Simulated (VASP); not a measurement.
# MnS (R-3m) in VASP: single point with r2SCAN+U

Aim: the single point of MnS with r2SCAN+U.

Everything below comes from runs of VASP 6.6.1. Logs are shortened: lines on timing, memory, paths and dates and some standing lists are left out, and cuts for length are marked.

## (1) The cell of the first run

The structure is trigonal, space group R-3m (No. 166). Conventional cell: a = 3.660 Å, b = 3.660 Å, c = 8.913 Å, α = 90.00°, β = 90.00°, γ = 120.00°. Within 3.4 Å of Mn (site symmetry -3m) lie 6 S at 2.58 Å. S (site symmetry -3m) has 6 Mn at 2.58 Å within 3.4 Å.

## (2) Single point, r2SCAN+U, collinear spin, antiferromagnetic start

Contents of POSCAR:

```
MnS
1.0
    3.6599920274      2.1130973824     11.8836811110
    0.0000000000      2.1130973824     11.8836811110
    1.8299960137     -1.0565486911     11.8836811110
Mn S
4 4
Direct
    0.0000000000      0.0000000000      0.0000000000
    0.5000000000      0.0000000000      0.0000000000
    0.7500000000      0.5000000000      0.5000000000
    0.2500000000      0.5000000000      0.5000000000
    0.6250002250      0.7499995500      0.7499995500
    0.1250002250      0.7499995500      0.7499995500
    0.8749997750      0.2500004500      0.2500004500
    0.3749997750      0.2500004500      0.2500004500
```

Contents of INCAR.step1:

```
ALGO = Normal
EDIFF = 1E-4
ENCUT = 520
GGA = PE
ISMEAR = -1
ISPIN = 2
KPAR = 4
LASPH = T
LCHARG = F
LDAU = T
LDAUJ = 0 0
LDAUL = 2 -1
LDAUTYPE = 2
LDAUU = 1.6 0
LMAXMIX = 4
LREAL = F
LWAVE = T
MAGMOM = 4.87 -4.87 4.87 -4.87 0 0 -0.14 0.14
NBANDS = 52
NELM = 150
PREC = Accurate
SIGMA = 0.1
```

Contents of INCAR.step2:

```
ALGO = Normal
EDIFF = 1E-7
ENCUT = 520
ISIF = 2
ISMEAR = -1
ISPIN = 2
ISTART = 1
KPAR = 4
LASPH = T
LCHARG = F
LDAU = T
LDAUJ = 0 0
LDAUL = 2 -1
LDAUPRINT = 1
LDAUTYPE = 2
LDAUU = 1.6 0
LMAXMIX = 4
LMIXTAU = T
LORBIT = 11
LREAL = F
LWAVE = F
MAGMOM = 4.87 -4.87 4.87 -4.87 0 0 -0.14 0.14
METAGGA = R2SCAN
NBANDS = 52
NELM = 150
PREC = Accurate
SIGMA = 0.1
```

Contents of KPOINTS:

```
k-points
0
Gamma
  5 10 10
```

Potentials or basis: VASP PAW PBE potentials, release 64 (Mn_pv, S).

Run with:

```console
cat potpaw_PBE.64/Mn_pv/POTCAR potpaw_PBE.64/S/POTCAR > POTCAR
cp INCAR.step1 INCAR
mpirun -np 4 vasp_std > vasp.out
cp INCAR.step2 INCAR
mpirun -np 4 vasp_std > vasp.out
```

OUTCAR:

```text
EDIFF = 1E-7
   ENCUT = 520
   ISIF = 2
   ISMEAR = -1
   ISPIN = 2
   ISTART = 1
   LASPH = T
   LORBIT = 11
   LREAL = F
   METAGGA = R2SCAN
   NELM = 150
   PREC = Accurate

 ion  position               nearest neighbor table
   1  0.000  0.000  0.000-   5 2.58   5 2.58   8 2.58   8 2.58   5 2.58   8 2.58
   2  0.500  0.000  0.000-   6 2.58   6 2.58   7 2.58   7 2.58   6 2.58   7 2.58
   3  0.750  0.500  0.500-   8 2.58   8 2.58   6 2.58   6 2.58   8 2.58   6 2.58
   4  0.250  0.500  0.500-   7 2.58   7 2.58   5 2.58   5 2.58   7 2.58   5 2.58
   5  0.625  0.750  0.750-   1 2.58   1 2.58   1 2.58   4 2.58   4 2.58   4 2.58
   6  0.125  0.750  0.750-   2 2.58   2 2.58   2 2.58   3 2.58   3 2.58   3 2.58
   7  0.875  0.250  0.250-   2 2.58   2 2.58   2 2.58   4 2.58   4 2.58   4 2.58
   8  0.375  0.250  0.250-   1 2.58   1 2.58   1 2.58   3 2.58   3 2.58   3 2.58
[... 7 lines left out ...]
 A1 = (  -1.8299960137,  -1.0565486911,  11.8836811110)
 A2 = (   1.8299960137,  -1.0565486911,  11.8836811110)
 A3 = (   0.0000000000,   2.1130973824,  11.8836811110)

Analysis of symmetry for initial positions (statically):
=====================================================================
 Subroutine PRICEL returns following result:

  LATTYP: Found a trigonal (rhomboedric) cell.
 ALAT       =     3.6457575130
 COS(alpha) =     0.4960879727
[... 12 lines left out ...]
 Subroutine GETGRP returns: Found 12 space group operations
 (whereof 12 operations were pure point group operations)
 out of a pool of 12 trial point group operations.

The static configuration has the point symmetry D_3d.

Analysis of symmetry for dynamics (positions and initial velocities):
=====================================================================
 Subroutine PRICEL returns following result:

  LATTYP: Found a trigonal (rhomboedric) cell.
 ALAT       =     3.6457575130
 COS(alpha) =     0.4960879727
[... 12 lines left out ...]
 Subroutine GETGRP returns: Found 12 space group operations
 (whereof 12 operations were pure point group operations)
 out of a pool of 12 trial point group operations.

The dynamic configuration has the point symmetry D_3d.

Analysis of structural, dynamic, and magnetic symmetry:
=====================================================================
 Subroutine PRICEL returns following result:

  LATTYP: Found a trigonal (rhomboedric) cell.
 ALAT       =     6.3063975243
 COS(alpha) =     0.8315901081
[... 12 lines left out ...]
 Subroutine GETGRP returns: Found 12 space group operations
 (whereof  6 operations were pure point group operations)
 out of a pool of 12 trial point group operations.

The overall configuration has the point symmetry C_3v.
 The point group associated with its full space group is D_3d.

 Subroutine INISYM returns: Found 12 space group operations
 (whereof  6 operations are pure point group operations),
 and found     2 'primitive' translations

----------------------------------------------------------------------------------------

                                     Primitive cell

  volume of cell :      68.9306

  direct lattice vectors                    reciprocal lattice vectors
     0.000000000  2.113097382 -5.941840555     0.000000000  0.315492638 -0.056099340
     1.829996014 -1.056548691 -5.941840555     0.273224639 -0.157746319 -0.056099340
    -1.829996014 -1.056548691 -5.941840556    -0.273224639 -0.157746319 -0.056099340

  length of vectors
     6.306397524  6.306397524  6.306397524     0.320441477  0.320441477  0.320441477

  position of ions in fractional coordinates (direct lattice)
     0.000000000  0.000000000  0.000000000
     0.500000000  0.500000000  0.500000000
     0.250000450  0.250000450  0.250000450
     0.749999550  0.749999550  0.749999550

  ion indices of the primitive-cell ions
   primitive index   ion index
                 1           1
                 2           3
[... 88 lines left out ...]
   EFERMI =   0.00;   METHOD = LEGACY
   ISMEAR =    -1;   SIGMA  =   0.10  broadening in eV -4-tet -1-fermi 0-gaus
   EFERMI_NEDOS =   21; number of points for ismear=-14 and -15
   IALGO  =     38    algorithm
   IMIX   =      4    mixing-type and parameters
     AMIX     =   0.40;   BMIX     =  1.00
     AMIX_MAG =   1.60;   BMIX_MAG =  1.00
  volume/ion in A,a.u.               =      17.23       116.29
  Fermi-wavevector in a.u.,A,eV,Ry     =   1.342349  2.536672 24.516344  1.801900
  Thomas-Fermi vector in A             =   2.470510
   LORBIT       =     11    0 simple, 1 ext, 2 COOP (PROOUT), +10 PAW based schemes
 LDA+U is selected, type is set to LDAUTYPE =  2
   angular momentum for each species LDAUL =     2   -1
   U (eV)           for each species LDAUU =   1.6  0.0
   J (eV)           for each species LDAUJ =   0.0  0.0
   METAGGA = R2SCAN    functional components
   LHFCALC =     F    Hartree Fock is set to
   AEXX    =    0.0000 exact exchange contribution
   IVDW    =     0    specifies the selected vdW correction
   LEPSILON=     F    determine dielectric tensor
   LRPA    =     F    only Hartree local field effects (RPA)
 spin polarized calculation
  energy-cutoff  :      520.00
  volume of cell :      137.86
 maximum number of plane-waves:      3730
 NGX is ok and might be reduce to    96
   NGX = 47   NGY = 45   NGZ = 45

 number of electron      75.9999979 magnetization      -0.0000000

atom =   1  type =  1  l = 2

 onsite density matrix

spin component  1
[... 116 lines left out ...]
  o =  0.0173  v =  0.8101  0.0000  0.0000 -0.5863 -0.0000  0.0000  0.0000  0.0000  0.0000  0.0000      0.0000  0.0000  0.0000  0.0000  0.0000  0.0000  0.0000  0.0000  0.0000  0.0000
  o =  0.0173  v = -0.0000  0.5863  0.0000  0.0000 -0.8101  0.0000  0.0000  0.0000  0.0000  0.0000      0.0000  0.0000  0.0000  0.0000  0.0000  0.0000  0.0000  0.0000  0.0000  0.0000
  o =  0.0175  v = -0.0000  0.0000 -1.0000  0.0000 -0.0000  0.0000  0.0000  0.0000  0.0000  0.0000      0.0000  0.0000  0.0000  0.0000  0.0000  0.0000  0.0000  0.0000  0.0000  0.0000
  o =  0.0953  v =  0.5863 -0.0000  0.0000  0.8101  0.0000  0.0000  0.0000  0.0000  0.0000  0.0000      0.0000  0.0000  0.0000  0.0000  0.0000  0.0000  0.0000  0.0000  0.0000  0.0000
  o =  0.0953  v =  0.0000  0.8101  0.0000  0.0000  0.5863  0.0000  0.0000  0.0000  0.0000  0.0000      0.0000  0.0000  0.0000  0.0000  0.0000  0.0000  0.0000  0.0000  0.0000  0.0000
  o =  0.9290  v =  0.0000  0.0000  0.0000  0.0000  0.0000 -0.8352  0.0000  0.0000  0.5499 -0.0000      0.0000  0.0000  0.0000  0.0000  0.0000  0.0000  0.0000  0.0000  0.0000  0.0000
  o =  0.9290  v =  0.0000  0.0000  0.0000  0.0000  0.0000  0.0000  0.5499  0.0000 -0.0000 -0.8352      0.0000  0.0000  0.0000  0.0000  0.0000  0.0000  0.0000  0.0000  0.0000  0.0000
  o =  0.9293  v =  0.0000  0.0000  0.0000  0.0000  0.0000  0.0000  0.0000 -1.0000  0.0000 -0.0000      0.0000  0.0000  0.0000  0.0000  0.0000  0.0000  0.0000  0.0000  0.0000  0.0000
  o =  0.9497  v =  0.0000  0.0000  0.0000  0.0000  0.0000 -0.5499 -0.0000 -0.0000 -0.8352  0.0000      0.0000  0.0000  0.0000  0.0000  0.0000  0.0000  0.0000  0.0000  0.0000  0.0000
  o =  0.9497  v =  0.0000  0.0000  0.0000  0.0000  0.0000  0.0000 -0.8352 -0.0000  0.0000 -0.5499      0.0000  0.0000  0.0000  0.0000  0.0000  0.0000  0.0000  0.0000  0.0000  0.0000

 number of electron      75.9999979 magnetization       0.0000000

 Free energy of the ion-electron system (eV)
  ---------------------------------------------------
  ext. energy  EPLUGINS =         0.00000000
  ---------------------------------------------------
  free energy    TOTEN  =       -98.02031927 eV

  energy without entropy =      -98.02018224  energy(sigma->0) =      -98.02025075

 E-fermi :   7.0274     XC(G=0): -11.3368

 val. band max:        6.3032833149   @ k =   0.0000   0.0000   0.0000
 cond. band min:       7.7437095369   @ k =   0.0000   0.5000   0.0000
 fundamental gap:      1.4404262220
 Fermi energy:         7.0273638199

 spin component 1

 k-point     1 :       0.0000    0.0000    0.0000
  band No.  band energies     occupation
      1     -46.2932      1.00000
      2     -46.2887      1.00000
      3     -46.2835      1.00000
      4     -46.2835      1.00000
      5     -46.2826      1.00000
      6     -46.2826      1.00000
[... 2537 lines left out ...]
     49      11.2936      0.00000
     50      12.0547      0.00000

 [... further k-points ...]

 [bands above 50 left out]

------------------------ aborting loop because EDIFF is reached ----------------------------------------

  FORCE on cell =-STRESS in cart. coord.  units (eV):
  Direction    XX          YY          ZZ          XY          YZ          ZX
  --------------------------------------------------------------------------------------
  -------------------------------------------------------------------------------------
  Total        2.7154456      2.7154456      2.9520902      0.0000000      0.0000000     -0.0000000
  in kB       31.5580226     31.5580226     34.3082291      0.0000000      0.0000000     -0.0000000
  external PRESSURE =      32.4747581 kB  Pullay stress =       0.0000000 kB

 VOLUME and BASIS-vectors are now :
 -----------------------------------------------------------------------------
  energy-cutoff  :      520.00
  volume of cell :      137.86
      direct lattice vectors                 reciprocal lattice vectors
     3.659992027  2.113097382 11.883681111     0.273224639  0.157746319 -0.028049670
     0.000000000  2.113097382 11.883681111    -0.273224639  0.157746319  0.056099340
     1.829996014 -1.056548691 11.883681111     0.000000000 -0.315492638  0.056099340

 POSITION                                       TOTAL-FORCE (eV/Angst)
 -----------------------------------------------------------------------------------
      0.00000      0.00000      0.00000        -0.000000      0.000000      0.117225
      1.83000      1.05655      5.94184        -0.000000      0.000000      0.117225
      3.65999      2.11310     20.79644         0.000000     -0.000000     -0.117225
      1.83000      1.05655     14.85460         0.000000     -0.000000     -0.117225
      3.65999      2.11310     25.25281         0.000000      0.000000     -0.000000
      1.83000      1.05655     19.31097         0.000000      0.000000     -0.000000
      3.65999      2.11310     16.34007         0.000000      0.000000     -0.000000
      1.83000      1.05655     10.39823         0.000000      0.000000     -0.000000
 -----------------------------------------------------------------------------------
    total drift:                                0.000000      0.000000     -0.000012

  FREE ENERGIE OF THE ION-ELECTRON SYSTEM (eV)
  ---------------------------------------------------
  free  energy   TOTEN  =       -98.0203192697 eV

  energy  without entropy=      -98.0201822351  energy(sigma->0) =      -98.02025075

 total charge

# of ion       s       p       d       tot
------------------------------------------
    1        0.224   6.168   4.912  11.304
    2        0.224   6.168   4.912  11.304
    3        0.224   6.168   4.912  11.304
    4        0.224   6.168   4.912  11.304
    5        1.310   2.495   0.000   3.805
    6        1.310   2.495   0.000   3.805
    7        1.310   2.503   0.000   3.813
    8        1.310   2.503   0.000   3.813
--------------------------------------------------
tot          6.135  34.667  19.647  60.450

 magnetization (x)

# of ion       s       p       d       tot
------------------------------------------
    1        0.035   0.027   4.436   4.497
    2       -0.035  -0.027  -4.436  -4.497
    3        0.035   0.027   4.436   4.497
    4       -0.035  -0.027  -4.436  -4.497
    5        0.000   0.000   0.000   0.000
    6        0.000   0.000   0.000   0.000
    7       -0.024  -0.072   0.000  -0.096
    8        0.024   0.072   0.000   0.096
--------------------------------------------------
tot         -0.000   0.000   0.000  -0.000
```

It took 2.4 h on 4 MPI ranks of Intel Xeon Platinum 8559C (Emerald Rapids), shared host; peak memory 2.7 GiB.

Results:

```
Free energy                                           : -98.0203 eV
Pressure                                              : 3.2 GPa
Largest force                                         : 0.117 eV/Å
Band gap on the k mesh                                : 1.44 eV
Net moment                                            : 0.00 μB per cell
Site moments                                          : Mn +4.50, -4.50 (each value once); S +0.00, -0.10, +0.10 (each value once) μB
Valence electrons inside the program's atomic spheres : Mn 11.30; S 3.81
```

Forces on the atoms (eV/Å):
```
Mn   0.000  0.000  0.117
Mn   0.000  0.000  0.117
Mn   0.000  0.000 -0.117
Mn   0.000  0.000 -0.117
S    0.000  0.000  0.000
S    0.000  0.000  0.000
S    0.000  0.000  0.000
S    0.000  0.000  0.000
```

Stress tensor (GPa, compression positive):
```
3.16 0.00 0.00
0.00 3.16 0.00
0.00 0.00 3.43
```

Eigenvalues of the final occupation matrices:
| site | spin | trace | eigenvalues |
| --- | --- | --- | --- |
| site 1 d | 1 | 4.69 | 0.93 0.93 0.93 0.95 0.95 |
| site 1 d | 2 | 0.24 | 0.02 0.02 0.02 0.10 0.10 |
| site 2 d | 1 | 0.24 | 0.02 0.02 0.02 0.10 0.10 |
| site 2 d | 2 | 4.69 | 0.93 0.93 0.93 0.95 0.95 |
| site 3 d | 1 | 4.69 | 0.93 0.93 0.93 0.95 0.95 |
| site 3 d | 2 | 0.24 | 0.02 0.02 0.02 0.10 0.10 |
| site 4 d | 1 | 0.24 | 0.02 0.02 0.02 0.10 0.10 |
| site 4 d | 2 | 4.69 | 0.93 0.93 0.93 0.95 0.95 |

Caveat: the cell stands under pressure; the antiferromagnetic order is the one typed at the start, and another may lie lower; the PAW data sets were made with another functional, which shifts forces and pressure a little. A k mesh can miss the band edges.
